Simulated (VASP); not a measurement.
# Zn2CdS3 (Zn0.67Cd0.33S, hexagonal wurtzite type) in VASP: notebook

Aim: see how the results for Zn2CdS3 (Zn0.67Cd0.33S, hexagonal wurtzite type) move with the level of theory and the settings. Levels: LDA, PBE. Tasks: single point.

Everything below comes from runs of VASP 6.6.1. Logs are shortened: lines on timing, memory, paths and dates and some standing lists are left out, and cuts for length are marked.

### 1 The cell of the first run

The typed cell holds 12 atoms: a = 3.831 Å, b = 3.831 Å, c = 19.101 Å, α = 90.00°, β = 90.00°, γ = 120.00°.

### 2 Single point, LDA

Input file INCAR:

```
SYSTEM = Zn2CdS3
ALGO = Normal
EDIFF = 1E-7
ENCUT = 520
GGA = CA
ISIF = 2
ISMEAR = -1
LASPH = .True.
LCHARG = .False.
LREAL = .False.
LWAVE = .False.
NBANDS = 66
NELM = 80
PREC = Accurate
SIGMA = 0.01
```

Input file KPOINTS:

```
k-points
0
Gamma
  6 6 1
  0 0 0
```

Input file POSCAR:

```
Zn2CdS3
1.0
    3.8312460000     -0.0000060000      0.0000090000
   -1.9156240000      3.3179510000      0.0000000000
    0.0000420000      0.0000240000     19.1010560000
S Zn Cd
6 4 2
Direct
    0.3334600000      0.6652800000      0.1125300000
    0.6667900000      0.3319700000      0.2966600000
    0.3335300000      0.6653600000      0.4540600000
    0.6669100000      0.3320500000      0.6381500000
    0.3335500000      0.6653400000      0.7966000000
    0.6668300000      0.3319700000      0.9551100000
    0.3334900000      0.6653000000      0.9928700000
    0.3334500000      0.6653000000      0.3343900000
    0.3335800000      0.6653800000      0.6763700000
    0.6668800000      0.3320000000      0.8348500000
    0.6667900000      0.3319400000      0.1670500000
    0.6668700000      0.3320300000      0.5085800000
```

Potentials or basis: VASP PAW LDA potentials, release 64 (S, Zn, Cd).

Run with:

```bash
$ cat potpaw_LDA.64/S/POTCAR potpaw_LDA.64/Zn/POTCAR potpaw_LDA.64/Cd/POTCAR > POTCAR
$ mpirun -np 1 vasp_std > vasp.out
```

OUTCAR:

```text
SYSTEM = Zn2CdS3
   EDIFF = 1E-7
   ENCUT = 520
   GGA = CA
   ISIF = 2
   ISMEAR = -1
   LASPH = .True.
   LREAL = .False.
   NELM = 80
   PREC = Accurate

 ion  position               nearest neighbor table
   1  0.333  0.665  0.113-   7 2.29  11 2.44  11 2.44  11 2.44
   2  0.667  0.332  0.297-   8 2.33   8 2.33   8 2.33  11 2.48
   3  0.334  0.665  0.454-   8 2.29  12 2.44  12 2.44  12 2.44
   4  0.667  0.332  0.638-   9 2.33   9 2.33   9 2.33  12 2.47
   5  0.334  0.665  0.797-   9 2.30  10 2.33  10 2.33  10 2.33
   6  0.667  0.332  0.955-  10 2.30   7 2.33   7 2.33   7 2.33
   7  0.333  0.665  0.993-   1 2.29   6 2.33   6 2.33   6 2.33
   8  0.333  0.665  0.334-   3 2.29   2 2.33   2 2.33   2 2.33
   9  0.334  0.665  0.676-   5 2.30   4 2.33   4 2.33   4 2.33
  10  0.667  0.332  0.835-   6 2.30   5 2.33   5 2.33   5 2.33
  11  0.667  0.332  0.167-   1 2.44   1 2.44   1 2.44   2 2.48
  12  0.667  0.332  0.509-   3 2.44   3 2.44   3 2.44   4 2.47

  LATTYP: Found a hexagonal cell.
 ALAT       =     3.8312460000
 C/A-ratio  =     4.9855989409

  Lattice vectors:

 A1 = (   3.8312460000,  -0.0000060000,   0.0000090000)
 A2 = (  -1.9156240000,   3.3179510000,   0.0000000000)
 A3 = (   0.0000420000,   0.0000240000,  19.1010560000)

Analysis of symmetry for initial positions (statically):
=====================================================================
 Subroutine PRICEL returns:
 Original cell was already a primitive cell.

 Routine SETGRP: Setting up the symmetry group for a
 hexagonal supercell.

 Subroutine GETGRP returns: Found  1 space group operations
 (whereof  1 operations were pure point group operations)
 out of a pool of 24 trial point group operations.

The static configuration has the point symmetry C_1 .

Analysis of symmetry for dynamics (positions and initial velocities):
=====================================================================
 Subroutine PRICEL returns:
 Original cell was already a primitive cell.

 Routine SETGRP: Setting up the symmetry group for a
 hexagonal supercell.

 Subroutine GETGRP returns: Found  1 space group operations
 (whereof  1 operations were pure point group operations)
 out of a pool of 24 trial point group operations.

The dynamic configuration has the point symmetry C_1 .

[... 118 lines left out ...]
   NFREE  =      0    steps in history (QN), initial steepest desc. (CG)
   ISIF   =      2    stress and relaxation
   ISYM   =      2    0-nonsym 1-usesym 2-fastsym
   POTIM  = 0.5000    time-step for ionic-motion
   TEBEG  =    0.0;   TEEND  =   0.0 temperature during run
   PSTRESS=    0.0 pullay stress
   NELECT =     108.0000    total number of electrons
   NUPDOWN=      -1.0000    fix difference up-down
   EMIN   =  10.00;   EMAX   =-10.00  energy-range for DOS
   EFERMI =   0.00;   METHOD = LEGACY
   ISMEAR =    -1;   SIGMA  =   0.01  broadening in eV -4-tet -1-fermi 0-gaus
   EFERMI_NEDOS =   21; number of points for ismear=-14 and -15
   IALGO  =     38    algorithm
   IMIX   =      4    mixing-type and parameters
     AMIX     =   0.40;   BMIX     =  1.00
     AMIX_MAG =   1.60;   BMIX_MAG =  1.00
  volume/ion in A,a.u.               =      20.23       136.55
  Fermi-wavevector in a.u.,A,eV,Ry     =   1.249665  2.361525 21.247724  1.561664
  Thomas-Fermi vector in A             =   2.383695
   LORBIT       =      0    0 simple, 1 ext, 2 COOP (PROOUT), +10 PAW based schemes
   GGA     = CA    functional components
   LHFCALC =     F    Hartree Fock is set to
   AEXX    =    0.0000 exact exchange contribution
   IVDW    =     0    specifies the selected vdW correction
   LEPSILON=     F    determine dielectric tensor
   LRPA    =     F    only Hartree local field effects (RPA)
 non-spin polarized calculation
  energy-cutoff  :      520.00
  volume of cell :      242.81
 maximum number of plane-waves:      6591
   NGX = 15   NGY = 15   NGZ = 71

 number of electron     107.9999984 magnetization

 Free energy of the ion-electron system (eV)
  ---------------------------------------------------
  ext. energy  EPLUGINS =         0.00000000
  ---------------------------------------------------
  free energy    TOTEN  =       -47.26563175 eV

  energy without entropy =      -47.26563175  energy(sigma->0) =      -47.26563175

 E-fermi :   2.6087     XC(G=0): -10.1339

 val. band max:        2.3604749673   @ k =   0.0000   0.0000   0.0000
 cond. band min:       3.7973784999   @ k =   0.0000   0.0000   0.0000
 fundamental gap:      1.4369035325
 Fermi energy:         2.6087253803

 k-point     1 :       0.0000    0.0000    0.0000
  band No.  band energies     occupation
      1     -11.1550      2.00000
      2     -10.9105      2.00000
      3     -10.8448      2.00000
      4     -10.4543      2.00000
      5     -10.3075      2.00000
      6     -10.1151      2.00000
[... 1369 lines left out ...]
     65       8.9775      0.00000
     66       8.9803      0.00000

------------------------ aborting loop because EDIFF is reached ----------------------------------------

  FORCE on cell =-STRESS in cart. coord.  units (eV):
  Direction    XX          YY          ZZ          XY          YZ          ZX
  --------------------------------------------------------------------------------------
  -------------------------------------------------------------------------------------
  Total        0.6225866      0.6228107      0.6343346      0.0003798      0.0003118     -0.0002990
  in kB        4.1081222      4.1096012      4.1856410      0.0025063      0.0020575     -0.0019732
  external PRESSURE =       4.1344548 kB  Pullay stress =       0.0000000 kB

 VOLUME and BASIS-vectors are now :
 -----------------------------------------------------------------------------
  energy-cutoff  :      520.00
  volume of cell :      242.81
      direct lattice vectors                 reciprocal lattice vectors
     3.831246000 -0.000006000  0.000009000     0.261011928  0.150695629 -0.000000763
    -1.915624000  3.317951000  0.000000000     0.000000472  0.301391101 -0.000000379
     0.000042000  0.000024000 19.101056000    -0.000000123 -0.000000071  0.052353126

 POSITION                                       TOTAL-FORCE (eV/Angst)
 -----------------------------------------------------------------------------------
      0.00315      2.20737      2.14944         0.000021      0.000001     -0.055419
      1.91872      1.10146      5.66653        -0.000069      0.000095      0.028746
      0.00327      2.20764      8.67303         0.000056      0.000049     -0.051653
      1.91904      1.10174     12.18934         0.000011     -0.000043      0.033867
      0.00340      2.20758     15.21590        -0.000079      0.000000      0.007690
      1.91890      1.10148     18.24362        -0.000085      0.000096      0.000767
      0.00326      2.20745     18.96487         0.000055      0.000020      0.003116
      0.00308      2.20744      6.38721         0.000290     -0.000128     -0.000875
      0.00344      2.20771     12.91938         0.000001     -0.000115     -0.006749
      1.91903      1.10158     15.94652         0.000129     -0.000273     -0.003861
      1.91877      1.10136      3.19084        -0.000108      0.000223      0.023785
      1.91892      1.10167      9.71442        -0.000221      0.000075      0.020587
 -----------------------------------------------------------------------------------
    total drift:                                0.000506     -0.000801     -0.000310

  FREE ENERGIE OF THE ION-ELECTRON SYSTEM (eV)
  ---------------------------------------------------
  free  energy   TOTEN  =       -47.2656317511 eV

  energy  without entropy=      -47.2656317511  energy(sigma->0) =      -47.26563175
```

OSZICAR:

```text
N       E                     dE             d eps       ncg     rms          rms(c)
DAV:   1     0.102758273098E+04    0.10276E+04   -0.49136E+04  2640   0.186E+03
DAV:   2     0.100598871654E+03   -0.92698E+03   -0.89032E+03  2640   0.476E+02
DAV:   3    -0.420859889956E+02   -0.14268E+03   -0.13886E+03  2968   0.171E+02
DAV:   4    -0.499625478146E+02   -0.78766E+01   -0.78317E+01  3110   0.404E+01
DAV:   5    -0.501111084932E+02   -0.14856E+00   -0.14837E+00  3104   0.568E+00    0.203E+01
DAV:   6    -0.472563368487E+02    0.28548E+01   -0.55162E+00  3686   0.395E+01    0.149E+01
DAV:   7    -0.475904357756E+02   -0.33410E+00   -0.95049E+00  3128   0.121E+01    0.479E+00
DAV:   8    -0.472848472171E+02    0.30559E+00   -0.11026E+00  3252   0.722E+00    0.178E+00
DAV:   9    -0.472659312242E+02    0.18916E-01   -0.23649E-01  2992   0.215E+00    0.488E-01
DAV:  10    -0.472656205612E+02    0.31066E-03   -0.72434E-03  3358   0.644E-01    0.358E-01
DAV:  11    -0.472656264839E+02   -0.59227E-05   -0.98663E-04  3520   0.328E-01    0.198E-01
DAV:  12    -0.472656401020E+02   -0.13618E-04   -0.30051E-04  3510   0.257E-01    0.402E-02
DAV:  13    -0.472656319993E+02    0.81027E-05   -0.68507E-05  3392   0.966E-02    0.239E-02
DAV:  14    -0.472656318170E+02    0.18233E-06   -0.24119E-05  3462   0.352E-02    0.772E-03
DAV:  15    -0.472656317857E+02    0.31248E-07   -0.60191E-06  3256   0.263E-02    0.466E-03
DAV:  16    -0.472656317511E+02    0.34608E-07   -0.53198E-07  2838   0.903E-03
   1 F= -.47265632E+02 E0= -.47265632E+02  d E =-.474500E-12
```

stdout:

```text
POSCAR found type information on POSCAR S ZnCd
 POSCAR found :  3 types and      12 ions
 scaLAPACK will be used
 LDA part: xc-table for (Slater(with rela. corr.)+CA(PZ))
 , standard interpolation
 POSCAR, INCAR and KPOINTS ok, starting setup
 FFT: planning ... GRIDC
 FFT: planning ... GRID_SOFT
 FFT: planning ... GRID
 WAVECAR not read
 entering main loop
```

Run time: 5.5 min. Hardware: 1 thread of Intel Xeon Platinum 8488C (Sapphire Rapids), shared host; peak memory 0.41 GiB.

What came out:

| Property | Result |
| --- | --- |
| Free energy | -47.2656 eV |
| Pressure | 0.4 GPa |
| Largest force | 0.055 eV/Å |
| Band gap on the k mesh | 1.44 eV |

Forces on the atoms (eV/Å):
```
S    0.000  0.000 -0.055
S    0.000  0.000  0.029
S    0.000  0.000 -0.052
S    0.000  0.000  0.034
S    0.000  0.000  0.008
S    0.000  0.000  0.001
Zn   0.000  0.000  0.003
Zn   0.000  0.000 -0.001
Zn   0.000  0.000 -0.007
Zn   0.000  0.000 -0.004
Cd   0.000  0.000  0.024
Cd   0.000  0.000  0.021
```

Levels at points of the mesh, in eV from the valence-band top:
```csv
k point,band 51,band 52,band 53,band 54,band 55,band 56,band 57,band 58
"(0.00, 0.00, 0.00)",-0.17,-0.17,0.00,0.00,1.44,2.47,2.62,2.78
"(0.50, 0.00, 0.00)",-1.64,-1.59,-1.18,-0.90,2.75,2.84,3.10,3.44
"(0.00, 0.50, 0.00)",-1.64,-1.59,-1.18,-0.90,2.75,2.84,3.10,3.44
"(0.50, 0.50, 0.00)",-1.64,-1.59,-1.18,-0.90,2.75,2.84,3.10,3.44
```

### 3 Single point, PBE

This run uses another cell than the first one, of 22.04 Å³/atom.

Input file INCAR:

```
  PREC = Accurate
  ENCUT = 520
  EDIFF = 1E-6
  ISMEAR = -1
  SIGMA = 0.01
  LREAL = F
  LASPH = T
  NELM = 100
  ALGO = Normal
  ISIF = 2
  LWAVE = F
  LCHARG = F
  GGA = PE
  NBANDS = 66
```

Input file KPOINTS:

```
regular mesh
0
Gamma
  6 6 1
```

Input file POSCAR:

```
Zn2CdS3
1.0
    3.9478950000      0.0000260000      0.0000110000
   -1.9739200000      3.4189350000      0.0000150000
    0.0000560000      0.0001160000     19.5940520000
S Zn Cd
6 4 2
Direct
    0.3334600000      0.6652900000      0.1130300000
    0.6668300000      0.3319600000      0.2966300000
    0.3335100000      0.6653600000      0.4544700000
    0.6668800000      0.3320400000      0.6380100000
    0.3335300000      0.6653200000      0.7967200000
    0.6668700000      0.3320000000      0.9553200000
    0.3335400000      0.6653400000      0.9931200000
    0.3334800000      0.6652700000      0.3345400000
    0.3335400000      0.6653800000      0.6763300000
    0.6668600000      0.3319800000      0.8348500000
    0.6667900000      0.3319500000      0.1664000000
    0.6668500000      0.3320300000      0.5078000000
```

Potentials or basis: VASP PAW PBE potentials, release 64 (S, Zn, Cd).

Run with:

```bash
$ cat potpaw_PBE.64/S/POTCAR potpaw_PBE.64/Zn/POTCAR potpaw_PBE.64/Cd/POTCAR > POTCAR
$ mpirun -np 1 vasp_std > vasp.out
```

Run time: 6.9 min. Hardware: 1 thread of Intel Xeon Platinum 8488C (Sapphire Rapids), shared host; peak memory 0.51 GiB.

The run converged. Its results:

```yaml
Free_energy: -39.3387 eV
Pressure: 0.2 GPa
Largest_force: 0.030 eV/Å
Band_gap_on_the_k_mesh: 1.42 eV
```

Forces on the atoms (eV/Å):
```
S    0.000  0.000 -0.027
S    0.000  0.000  0.017
S    0.000  0.000 -0.030
S    0.000  0.000  0.020
S    0.000  0.000  0.000
S    0.000  0.000 -0.004
Zn   0.000  0.000 -0.002
Zn   0.000  0.000  0.000
Zn   0.000  0.000 -0.004
Zn   0.001 -0.001  0.007
Cd   0.000  0.000  0.012
Cd   0.000  0.000  0.012
```

Levels at points of the mesh, in eV from the valence-band top:
```tsv
k point	band 50	band 51	band 52	band 53	band 54	band 55	band 56	band 57	band 58	band 59
(0.00, 0.00, 0.00)	-0.28	-0.14	-0.14	0.00	0.00	1.42	2.52	2.63	2.71	3.18
(0.50, 0.00, 0.00)	-1.39	-1.37	-1.34	-1.01	-0.78	3.01	3.09	3.39	3.64	3.77
(0.00, 0.50, 0.00)	-1.39	-1.37	-1.34	-1.01	-0.78	3.01	3.09	3.39	3.64	3.77
(0.50, 0.50, 0.00)	-1.39	-1.37	-1.34	-1.01	-0.78	3.01	3.09	3.39	3.64	3.77
```
